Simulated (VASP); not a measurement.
# MgCd3 (Pm-3m) in VASP: a series of runs, part 2 of 2

VASP 6.6.1. Earlier steps stand in the parts before.

## 3. Relaxation of cell and atoms, r2SCAN, target pressure 6 GPa, at which the enthalpy is minimised

POSCAR

```
MgCd3
1.0
    4.3949820000      0.0000000000      0.0000000000
    0.0000000000      4.3949820000      0.0000000000
    0.0000000000      0.0000000000      4.3949820000
Mg Cd
1 3
Direct
    0.0000000000      0.0000000000      0.0000000000
    0.5000000000      0.5000000000      0.0000000000
    0.5000000000      0.0000000000      0.5000000000
    0.0000000000      0.5000000000      0.5000000000
```

INCAR.step1

```
  PREC = Accurate
  ENCUT = 600
  ISMEAR = 1
  SIGMA = 0.15
  LREAL = F
  LASPH = T
  NELM = 60
  GGA = PE
  ALGO = Normal
  EDIFF = 1E-4
  LWAVE = T
  LCHARG = F
```

INCAR.step2

```
  PREC = Accurate
  ENCUT = 600
  EDIFF = 1E-6
  ISMEAR = 1
  SIGMA = 0.15
  LREAL = F
  LASPH = T
  NELM = 60
  ALGO = Normal
  ISIF = 3
  LWAVE = F
  LCHARG = F
  METAGGA = R2SCAN
  LMIXTAU = T
  IBRION = 2
  NSW = 80
  EDIFFG = -0.01
  PSTRESS = 60.0
  ISTART = 1
```

KPOINTS

```
regular mesh
0
Gamma
  6 6 6
```

Potentials or basis: VASP PAW PBE potentials, release 64 (Mg, Cd).

Started as:

```
$ cat potpaw_PBE.64/Mg/POTCAR potpaw_PBE.64/Cd/POTCAR > POTCAR
$ cp INCAR.step1 INCAR
$ mpirun -np 1 vasp_std > vasp.out
$ cp INCAR.step2 INCAR
$ mpirun -np 1 vasp_std > vasp.out
```

OUTCAR:

```text
PREC = Accurate
   ENCUT = 600
   EDIFF = 1E-6
   ISMEAR = 1
   LREAL = F
   LASPH = T
   NELM = 60
   ISIF = 3
   METAGGA = R2SCAN
   IBRION = 2
   NSW = 80
   EDIFFG = -0.01
   PSTRESS = 60.0
   ISTART = 1

 ion  position               nearest neighbor table
   1  0.000  0.000  0.000-   2 3.11   3 3.11   4 3.11   3 3.11   4 3.11   2 3.11   4 3.11   4 3.11
                             2 3.11   3 3.11   3 3.11   2 3.11
   2  0.500  0.500  0.000-   1 3.11   3 3.11   4 3.11   3 3.11   4 3.11   1 3.11   3 3.11   3 3.11
                             1 3.11   4 3.11   4 3.11   1 3.11
   3  0.500  0.000  0.500-   1 3.11   2 3.11   4 3.11   1 3.11   2 3.11   2 3.11   4 3.11   2 3.11
                             1 3.11   4 3.11   1 3.11   4 3.11
   4  0.000  0.500  0.500-   1 3.11   2 3.11   3 3.11   1 3.11   2 3.11   1 3.11   3 3.11   1 3.11
                             2 3.11   3 3.11   2 3.11   3 3.11

[... 191 lines left out ...]
  -------------------------------------------------------------------------------------
  Total        0.2242791      0.2242791      0.2242791     -0.0000000      0.0000000      0.0000000
  in kB        4.2328030      4.2328030      4.2328030     -0.0000000      0.0000000      0.0000000
  external PRESSURE =     -55.7671970 kB  Pullay stress =      60.0000000 kB
[... 67 lines left out ...]
--------------------------------------- Ionic step        3  -------------------------------------------

 number of electron      38.0000011 magnetization

 Free energy of the ion-electron system (eV)
  ---------------------------------------------------
  ext. energy  EPLUGINS =         0.00000000
  ---------------------------------------------------
  free energy    TOTEN  =       -64.49465324 eV

  energy without entropy =      -64.48823273  energy(sigma->0) =      -64.49251307

 E-fermi :   3.5700     XC(G=0): -11.8196

 val. band max:        3.5441548232   @ k =   0.5000   0.1667   0.1667
 cond. band min:       3.5874528736   @ k =   0.5000   0.5000   0.3333
 fundamental gap:      0.0432980504
 Fermi energy:         3.5699599605

 k-point     1 :       0.0000    0.0000    0.0000
  band No.  band energies     occupation
      1      -6.9359      2.00000
      2      -6.7473      2.00000
      3      -6.7473      2.00000
      4      -6.7473      2.00000
      5      -6.4632      2.00000
      6      -6.4632      2.00000
[... 544 lines left out ...]
  energy  without entropy=      -64.4882327265  energy(sigma->0) =      -64.49251307

  enthalpy is  TOTEN    =       -61.5843748222 eV   P V=        2.9102784150

 reached required accuracy - stopping structural energy minimisation
```

OUTCAR.step1:

```text
PREC = Accurate
   ENCUT = 600
   ISMEAR = 1
   LREAL = F
[... 746 lines left out ...]
      0.00000      0.00000      0.00000         0.000000      0.000000      0.000000
      2.19749      2.19749      0.00000         0.000000      0.000000      0.000000
      2.19749      0.00000      2.19749         0.000000      0.000000      0.000000
      0.00000      2.19749      2.19749         0.000000      0.000000      0.000000
 -----------------------------------------------------------------------------------
    total drift:                                0.000000      0.000000      0.000000

  FREE ENERGIE OF THE ION-ELECTRON SYSTEM (eV)
  ---------------------------------------------------
  free  energy   TOTEN  =        -3.9655461138 eV

  energy  without entropy=       -3.9676054213  energy(sigma->0) =       -3.96623255
```

OSZICAR.step1:

```text
N       E                     dE             d eps       ncg     rms          rms(c)
DAV:   1     0.299819125703E+03    0.29982E+03   -0.21604E+04   928   0.178E+03
DAV:   2     0.495207674015E+01   -0.29487E+03   -0.28878E+03   969   0.424E+02
DAV:   3    -0.415685685267E+01   -0.91089E+01   -0.89962E+01  1025   0.840E+01
DAV:   4    -0.417960912579E+01   -0.22752E-01   -0.22722E-01   955   0.391E+00
DAV:   5    -0.417969916093E+01   -0.90035E-04   -0.90032E-04  1095   0.236E-01    0.513E+00
DAV:   6    -0.397937431751E+01    0.20032E+00   -0.67316E-01  1004   0.888E+00    0.427E+00
DAV:   7    -0.396769127046E+01    0.11683E-01   -0.46580E-02   983   0.175E+00    0.231E+00
DAV:   8    -0.396552127491E+01    0.21700E-02   -0.70526E-03   990   0.836E-01    0.125E-01
DAV:   9    -0.396554611378E+01   -0.24839E-04   -0.14203E-04   677   0.103E-01
   1 F= -.39655461E+01 E0= -.39662325E+01  d E =0.205931E-02
```

Run time: 14 min. Hardware: 1 thread of Intel Xeon 8259CL, shared host; peak memory 0.22 GiB.

What came out:

```yaml
Free_energy: -64.4947 eV
Relaxed_volume: 19.43 Å³/atom
Relaxed_cell: a = 4.267 Å, b = 4.267 Å, c = 4.267 Å, α = 90.00°, β = 90.00°, γ = 90.00°
Space_group_after_relaxing_to_0.1_Å: Pm-3m (No. 221)
Energy_change_on_relaxing_the_run_minimises_the_enthalpy: +33.3 meV/atom
Ionic_steps: 3
Pressure_after_relaxing: 6.0 GPa
Band_gap_on_the_k_mesh: zero (bands 19 and 20 overlap by 3.27 eV)
```

Step by step:
```tsv
step	energy change (eV)	largest force (eV/Å)	pressure (GPa)	volume (Å³)
1	0.0000	0.0000	0.42	84.89
2	0.2003	0.0000	7.70	76.14
3	0.1331	0.0000	6.00	77.71
```

Final structure:
```
CELL_PARAMETERS angstrom
4.26741 0.00000 0.00000
0.00000 4.26741 0.00000
0.00000 0.00000 4.26741
ATOMIC_POSITIONS crystal
Mg 0.00000 0.00000 0.00000
Cd 0.50000 0.50000 0.00000
Cd 0.50000 0.00000 0.50000
Cd 0.00000 0.50000 0.50000
```

Caveat: the cell is relaxed towards a set pressure, so the run minimises the enthalpy, not the energy; the PAW data sets were made with another functional, which shifts forces and pressure a little.

## 4. Relaxation of cell and atoms, r2SCAN, target pressure 8 GPa, at which the enthalpy is minimised

POSCAR is that of step 3.

INCAR.step1

```
PREC = Accurate ; ENCUT = 600
ISMEAR = 1 ; SIGMA = 0.15
LREAL = F ; LASPH = T
NELM = 100 ; GGA = PE
ALGO = Normal ; EDIFF = 1E-4
LWAVE = T ; LCHARG = F
```

INCAR.step2

```
PREC = Accurate ; ENCUT = 600
EDIFF = 1E-6 ; ISMEAR = 1
SIGMA = 0.15 ; LREAL = F
LASPH = T ; NELM = 100
ALGO = Normal ; ISIF = 3
LWAVE = F ; LCHARG = F
METAGGA = R2SCAN ; LMIXTAU = T
IBRION = 2 ; NSW = 80
EDIFFG = -0.01 ; PSTRESS = 80.0
ISTART = 1
```

KPOINTS is that of step 3.

Potentials or basis: VASP PAW PBE potentials, release 64 (Mg, Cd).

Started as:

```
$ cat potpaw_PBE.64/Mg/POTCAR potpaw_PBE.64/Cd/POTCAR > POTCAR
$ cp INCAR.step1 INCAR
$ mpirun -np 1 vasp_std > vasp.out
$ cp INCAR.step2 INCAR
$ mpirun -np 1 vasp_std > vasp.out
```

OUTCAR:

```text
PREC = Accurate
   ENCUT = 600
   EDIFF = 1E-6
   ISMEAR = 1
   LREAL = F
   LASPH = T
   NELM = 100
   ISIF = 3
   METAGGA = R2SCAN
   IBRION = 2
   NSW = 80
   EDIFFG = -0.01
   PSTRESS = 80.0
   ISTART = 1

 ion  position               nearest neighbor table
   1  0.000  0.000  0.000-   2 3.11   3 3.11   4 3.11   3 3.11   4 3.11   2 3.11   4 3.11   4 3.11
                             2 3.11   3 3.11   3 3.11   2 3.11
   2  0.500  0.500  0.000-   1 3.11   3 3.11   4 3.11   3 3.11   4 3.11   1 3.11   3 3.11   3 3.11
                             1 3.11   4 3.11   4 3.11   1 3.11
   3  0.500  0.000  0.500-   1 3.11   2 3.11   4 3.11   1 3.11   2 3.11   2 3.11   4 3.11   2 3.11
                             1 3.11   4 3.11   1 3.11   4 3.11
   4  0.000  0.500  0.500-   1 3.11   2 3.11   3 3.11   1 3.11   2 3.11   1 3.11   3 3.11   1 3.11
                             2 3.11   3 3.11   2 3.11   3 3.11

  LATTYP: Found a simple cubic cell.
 ALAT       =     4.3949820000

  Lattice vectors:

 A1 = (   4.3949820000,   0.0000000000,   0.0000000000)
 A2 = (   0.0000000000,   4.3949820000,   0.0000000000)
 A3 = (   0.0000000000,   0.0000000000,   4.3949820000)

Analysis of symmetry for initial positions (statically):
=====================================================================
 Subroutine PRICEL returns:
 Original cell was already a primitive cell.

 Routine SETGRP: Setting up the symmetry group for a
 simple cubic supercell.

 Subroutine GETGRP returns: Found 48 space group operations
 (whereof 48 operations were pure point group operations)
 out of a pool of 48 trial point group operations.

The static configuration has the point symmetry O_h .

Analysis of symmetry for dynamics (positions and initial velocities):
=====================================================================
 Subroutine PRICEL returns:
 Original cell was already a primitive cell.

 Routine SETGRP: Setting up the symmetry group for a
 simple cubic supercell.

 Subroutine GETGRP returns: Found 48 space group operations
 (whereof 48 operations were pure point group operations)
 out of a pool of 48 trial point group operations.

[... 109 lines left out ...]
   PSTRESS=   80.0 pullay stress
   NELECT =      38.0000    total number of electrons
   NUPDOWN=      -1.0000    fix difference up-down
   EMIN   =  10.00;   EMAX   =-10.00  energy-range for DOS
   EFERMI =   0.00;   METHOD = LEGACY
   ISMEAR =     1;   SIGMA  =   0.15  broadening in eV -4-tet -1-fermi 0-gaus
   EFERMI_NEDOS =   21; number of points for ismear=-14 and -15
   IALGO  =     38    algorithm
   IMIX   =      4    mixing-type and parameters
     AMIX     =   0.40;   BMIX     =  1.00
     AMIX_MAG =   1.60;   BMIX_MAG =  1.00
  volume/ion in A,a.u.               =      21.22       143.22
  Fermi-wavevector in a.u.,A,eV,Ry     =   1.252311  2.366525 21.337790  1.568283
  Thomas-Fermi vector in A             =   2.386217
   LORBIT       =      0    0 simple, 1 ext, 2 COOP (PROOUT), +10 PAW based schemes
   METAGGA = R2SCAN    functional components
   LHFCALC =     F    Hartree Fock is set to
   AEXX    =    0.0000 exact exchange contribution
   IVDW    =     0    specifies the selected vdW correction
   LEPSILON=     F    determine dielectric tensor
   LRPA    =     F    only Hartree local field effects (RPA)
 conjugate gradient relaxation of ions
 non-spin polarized calculation
 Methfessel and Paxton  Order N= 1 SIGMA  =   0.15
  energy-cutoff  :      600.00
  volume of cell :       84.89
 maximum number of plane-waves:      2897
 NGX is ok and might be reduce to    36
   NGX = 17   NGY = 17   NGZ = 17

--------------------------------------- Ionic step        1  -------------------------------------------

 number of electron      37.9999992 magnetization

 Free energy of the ion-electron system (eV)
  ---------------------------------------------------
  ext. energy  EPLUGINS =         0.00000000
  ---------------------------------------------------
  free energy    TOTEN  =       -64.62774848 eV

  energy without entropy =      -64.62579271  energy(sigma->0) =      -64.62709656

------------------------ aborting loop because EDIFF is reached ----------------------------------------

  FORCE on cell =-STRESS in cart. coord.  units (eV):
  Direction    XX          YY          ZZ          XY          YZ          ZX
  --------------------------------------------------------------------------------------
  -------------------------------------------------------------------------------------
  Total        0.2242791      0.2242791      0.2242791     -0.0000000      0.0000000      0.0000000
  in kB        4.2328030      4.2328030      4.2328030     -0.0000000      0.0000000      0.0000000
  external PRESSURE =     -75.7671970 kB  Pullay stress =      80.0000000 kB
[... 67 lines left out ...]
--------------------------------------- Ionic step        3  -------------------------------------------

 number of electron      38.0000012 magnetization

 Free energy of the ion-electron system (eV)
  ---------------------------------------------------
  ext. energy  EPLUGINS =         0.00000000
  ---------------------------------------------------
  free energy    TOTEN  =       -64.41587184 eV

  energy without entropy =      -64.41159153  energy(sigma->0) =      -64.41444507

 E-fermi :   3.7622     XC(G=0): -11.9535

 val. band max:        3.7062437841   @ k =   0.5000   0.1667   0.1667
 cond. band min:       3.7868540472   @ k =   0.5000   0.5000   0.3333
 fundamental gap:      0.0806102630
 Fermi energy:         3.7621802487

 k-point     1 :       0.0000    0.0000    0.0000
  band No.  band energies     occupation
      1      -6.8830      2.00000
      2      -6.6764      2.00000
      3      -6.6764      2.00000
      4      -6.6764      2.00000
      5      -6.3826      2.00000
      6      -6.3826      2.00000
[... 544 lines left out ...]
  energy  without entropy=      -64.4115915277  energy(sigma->0) =      -64.41444507

  enthalpy is  TOTEN    =       -60.6260754868 eV   P V=        3.7897963524

 reached required accuracy - stopping structural energy minimisation
```

OUTCAR.step1:

```text
PREC = Accurate
   ENCUT = 600
   ISMEAR = 1
   LREAL = F
[... 746 lines left out ...]
      0.00000      0.00000      0.00000         0.000000      0.000000      0.000000
      2.19749      2.19749      0.00000         0.000000      0.000000      0.000000
      2.19749      0.00000      2.19749         0.000000      0.000000      0.000000
      0.00000      2.19749      2.19749         0.000000      0.000000      0.000000
 -----------------------------------------------------------------------------------
    total drift:                                0.000000      0.000000      0.000000

  FREE ENERGIE OF THE ION-ELECTRON SYSTEM (eV)
  ---------------------------------------------------
  free  energy   TOTEN  =        -3.9655461138 eV

  energy  without entropy=       -3.9676054213  energy(sigma->0) =       -3.96623255
```

Wall time 14 min (1 thread of Intel Xeon 8259CL, shared host); peak memory 0.23 GiB.

What came out:

| Property | Result |
| --- | --- |
| Free energy | -64.4159 eV |
| Relaxed volume | 18.97 Å³/atom |
| Relaxed cell | a = 4.234 Å, b = 4.234 Å, c = 4.234 Å, α = 90.00°, β = 90.00°, γ = 90.00° |
| Space group after relaxing (to 0.1 Å) | Pm-3m (No. 221) |
| Energy change on relaxing (the run minimises the enthalpy) | +53.0 meV/atom |
| Ionic steps | 3 |
| Pressure after relaxing | 8.0 GPa |
| Band gap on the k mesh | zero (bands 19 and 20 overlap by 3.24 eV) |

Step by step:
```csv
step,energy change (eV),largest force (eV/Å),pressure (GPa),volume (Å³)
1,0.0000,0.0000,0.42,84.89
2,0.3788,0.0000,11.62,73.15
3,0.2119,0.0000,7.98,75.90
```

Final structure:
```
Mg Cd
1.0
     4.23395    0.00000    0.00000
     0.00000    4.23395    0.00000
     0.00000    0.00000    4.23395
Mg Cd
1 3
Cartesian
  0.0000 0.0000 0.0000
  2.1170 2.1170 0.0000
  2.1170 0.0000 2.1170
  0.0000 2.1170 2.1170
```

Caveat: the cell is relaxed towards a set pressure, so the run minimises the enthalpy, not the energy; the PAW data sets were made with another functional, which shifts forces and pressure a little.

## 5. Summary

```csv
cell,gap on the mesh (eV),pressure (GPa)
relaxed to 4 GPa,none,4.0
relaxed to 6 GPa,none,6.0
relaxed to 8 GPa,none,8.0
```

Alike in all rows: task relaxation of cell and atoms; level r2SCAN; potentials or basis VASP PAW PBE potentials, release 64 (Mg, Cd); no spin polarisation; k mesh 6 × 6 × 6; cutoff (eV) 600; smearing methfessel-paxton 0.15 eV.

Caveats: the cell is relaxed towards a set pressure, so the run minimises the enthalpy, not the energy; the PAW data sets were made with another functional, which shifts forces and pressure a little.

Total energies depend on the potentials used, so only differences within one code and one set of settings carry meaning.

The gap in the log of VASP goes by the Fermi energy; the results here count the filled bands.